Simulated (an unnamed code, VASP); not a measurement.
# Be2C: VASP beside the unnamed code, part 2 of 2

One calculation is typed for both programs; each brings its own data sets and cutoff. How far apart do they land? The cell is taken from a series of VASP runs on this material, whose earlier steps may have relaxed, scaled or displaced it; both programs get it as it stands.

VASP 6.6.1 and the unnamed code.

So far. Step 4 (Side by side): The walks stopped with -0.01 GPa left in the unnamed code and 0.07 GPa in VASP; each walk ends within a tolerance, so the volume difference is uncertain by about these residues over the bulk modulus, most in soft cells.

## 5. The unnamed code: relaxation of cell and atoms, PBEsol with D3(BJ)

Level of this step: the unnamed code beside VASP: Kohn-Sham DFT, plane waves, PBEsol with D3(BJ) (unnamed code).

The relaxed volume is the usual yardstick between codes: its relative difference is about their pressure difference at one cell divided by the bulk modulus. The cell compared in this pair holds 19.54 Å³, against 19.49 Å³ for the pair before.

The cell is taken from a series of VASP runs on this material, whose earlier steps may have relaxed, scaled or displaced it; both programs get it as it stands.

The input, input.yaml:

```yaml
crystal:
  lattice:
    - [0.0, 2.1377646373, 2.1377646373]
    - [2.1377646373, 0.0, 2.1377646373]
    - [2.1377646373, 2.1377646373, 0.0]
  atoms:
    - { symbol: C, position: [0.0, 0.0, 0.0] }
    - { symbol: Be, position: [0.75, 0.75, 0.75] }
    - { symbol: Be, position: [0.25, 0.25, 0.25] }
hamiltonian:
  xc: pbesol
  pseudopotentials: { kind: paw }
  dispersion: d3bj
kpoints:
  mp_grid: { grid: [8, 8, 8] }
scf:
  occupations: { method: gaussian, width: 0.03 }
relax:
  f_tol: 0.01
  max_steps: 60
  cell: { stress_tol: 0.05 }
output:
  forces: true
  stress: true
```

Run with:

```
$ dft run input.yaml --threads 4 --pin off --max-ram 9216MiB --backend cpu --events-out ev --progress --plain --runs-dir out
```

Numbers of over 12 decimals in the logs are rounded to 6 here.

What it wrote:

```text
[...]
Crystal: 3 atoms, lattice volume = 19.539 Å³
Basis set: ecut = 420 eV, 387 PW (Γ), exchange–correlation on 48×48×48 points (8 copies of the dense FFT grid, shifted against one another)
Bands: 8, of which v1, the nominal top of the filled ones, is band 4 counted from 1 (3 counted from 0)
Symmetry: 48 space group operations
[...]
k-points: 29 of 512
[...]
-0.000000      -0.000000      -0.005846
  P = ⅓ Tr σ = -0.0058 GPa (-0.058 kbar)
--- Relaxed structure (3 steps of the walk, 3 accepted, 1 SCFs on fresh bases) ---
[...]
cell:  # Å, volume = 19.4763 Å³
    - [0, 2.135463, 2.135463]
    - [2.135463, 0, 2.135463]
    - [2.135463, 2.135463, 0]
  atoms:
    - { symbol: C, position: [0, 0, 0] }
    - { symbol: Be, position: [0.75, 0.75, 0.75] }
    - { symbol: Be, position: [0.25, 0.25, 0.25] }
[key lines of the parts left out:]
SCF converged after 5 iterations
Free energy (F): -428.879559 eV
Fermi energy:    10.565056 eV
```

It took 2.7 s on 4 threads of Intel Xeon Platinum 8375C at 2.90GHz (Ice Lake), shared host; peak memory 0.42 GiB.

## 6. VASP: relaxation of cell and atoms, PBEsol with D3(BJ)

The same cell, functional, mesh and smearing now go to VASP, with its own data sets and cutoff.

The input, INCAR:

```
SYSTEM = Be2C
PREC = Accurate
ENCUT = 520
EDIFF = 1E-06
NELM = 100
ISMEAR = 0
SIGMA = 0.03
LREAL = .FALSE.
ALGO = Normal
GGA = PS
IVDW = 12
NBANDS = 10
LORBIT = 11
LWAVE = .FALSE.
LCHARG = .FALSE.
KPAR = 4
IBRION = 2
NSW = 50
ISIF = 3
EDIFFG = -0.006
```

The input, POSCAR:

```
Be2C
1.0
    0.0000000000      2.1377646373      2.1377646373
    2.1377646373      0.0000000000      2.1377646373
    2.1377646373      2.1377646373      0.0000000000
C Be
1 2
Direct
    0.0000000000      0.0000000000      0.0000000000
    0.7500000000      0.7500000000      0.7500000000
    0.2500000000      0.2500000000      0.2500000000
```

The input, KPOINTS:

```
Automatic mesh
0
Gamma
8 8 8
0 0 0
```

The projector-augmented-wave data sets are C and Be (PBE family, release 64).

Run with:

```
$ mpirun -np 4 vasp_std
```

What it wrote:

```text
[banner, memory and clock lines left out]
running    4 mpi-ranks, on    1 nodes
[...]
|                                                                             |
|               ----> ADVICE to this user running VASP <----                  |
|                                                                             |
|     You enforced a specific xc type in the INCAR file but a different       |
|     [... a line on the potential file left out ...]
|     I HOPE YOU KNOW WHAT YOU ARE DOING!                                     |
|                                                                             |

 LDA part: xc-table for (Slater+PW92), standard interpolation
 POSCAR, INCAR and KPOINTS ok, starting setup
[...]
entering main loop
       N       E                     dE             d eps       ncg     rms          rms(c)
DAV:   1     0.346869356797E+01    0.34687E+01   -0.41982E+03   580   0.746E+02
DAV:   2    -0.188637754074E+02   -0.22332E+02   -0.21510E+02   820   0.131E+02
DAV:   3    -0.194818553698E+02   -0.61808E+00   -0.61625E+00   784   0.173E+01
DAV:   4    -0.194840910358E+02   -0.22357E-02   -0.22348E-02   718   0.116E+00
[...]
DAV:   9    -0.184011374795E+02    0.17748E-03   -0.41317E-04   712   0.128E-01    0.114E-01
DAV:  10    -0.184011415633E+02   -0.40838E-05   -0.10739E-04   696   0.690E-02    0.760E-03
DAV:  11    -0.184011408597E+02    0.70367E-06   -0.63382E-06   650   0.153E-02
   1 F= -.19119814E+02 E0= -.19119814E+02  d E =-.191198E+02
[...]
reached required accuracy - stopping structural energy minimisation
```

Parts of OUTCAR (step 6):

```text
 Edisp (eV)   -0.71867

  Total       0.00629     0.00629     0.00629     0.00000     0.00000     0.00000
  in kB       0.51597     0.51597     0.51597     0.00000     0.00000     0.00000
  external pressure =        0.52 kB  Pullay stress =        0.00 kB

 POSITION                                       TOTAL-FORCE (eV/Angst)
 -----------------------------------------------------------------------------------
      0.00000      0.00000      0.00000         0.000000      0.000000      0.000000
      3.20665      3.20665      3.20665         0.000000      0.000000      0.000000
      1.06888      1.06888      1.06888        -0.000000     -0.000000     -0.000000
 -----------------------------------------------------------------------------------
    total drift:                               -0.000000     -0.000000      0.000000

  FREE ENERGIE OF THE ION-ELECTRON SYSTEM (eV)
  ---------------------------------------------------
  free  energy   TOTEN  =       -19.1198136791 eV

  energy  without entropy=      -19.1198136791  energy(sigma->0) =      -19.11981368

[... 2 parts as in an earlier step ...]

[... 2 further parts left out ...]
[key lines of the parts left out:]
E-fermi :   8.2267
```

## 7. Side by side

What differs besides the data sets and the points named for the pairs above, as far as they apply: the unnamed code makes its cores anew for this functional, VASP keeps those of its PBE data sets; VASP leaves aspherical gradient terms in its spheres out (LASPH is not set), the unnamed code keeps them. Total energies have different zeros and are not compared.

Compared:

```csv
quantity,unnamed code,VASP,difference
volume (Å³),19.48,19.54,-0.32 %
"edge a after relaxation, in the typed setting (Å)",3.020,3.023,-0.11 %
```

The walks stopped with -0.01 GPa left in the unnamed code and 0.05 GPa in VASP; each walk ends within a tolerance, so the volume difference is uncertain by about these residues over the bulk modulus, most in soft cells.

## 8. Summary of results

| Quantity | Value |
| --- | --- |
| difference in volume (relaxation of cell and atoms, LDA) | -0.26 % |
| difference in volume (relaxation of cell and atoms, PBEsol with D3(BJ)) | -0.32 % |

**Reading.** The difference in volume is -0.32 % (relaxation of cell and atoms, PBEsol with D3(BJ)), within the 1.2 % picked in this series as the mark of a large difference, as far as the stopping tolerances let one tell. Such differences can come from data sets, numerical settings and the points named under the comparisons, not from the functional's error against experiment.

[Lines on the potential files, build, host, timing and source positions are cut from VASP's logs without a mark.]

[Logs are printed without paths, hosts, clocks, repeated set-up lines and the standing remarks that a program may print on its own settings, such as how far it seeks lower states.]

[Hosts, paths, dates, database ids (printed as entryN), source tags and the programs' standing remarks are cut or masked in the printed files.]
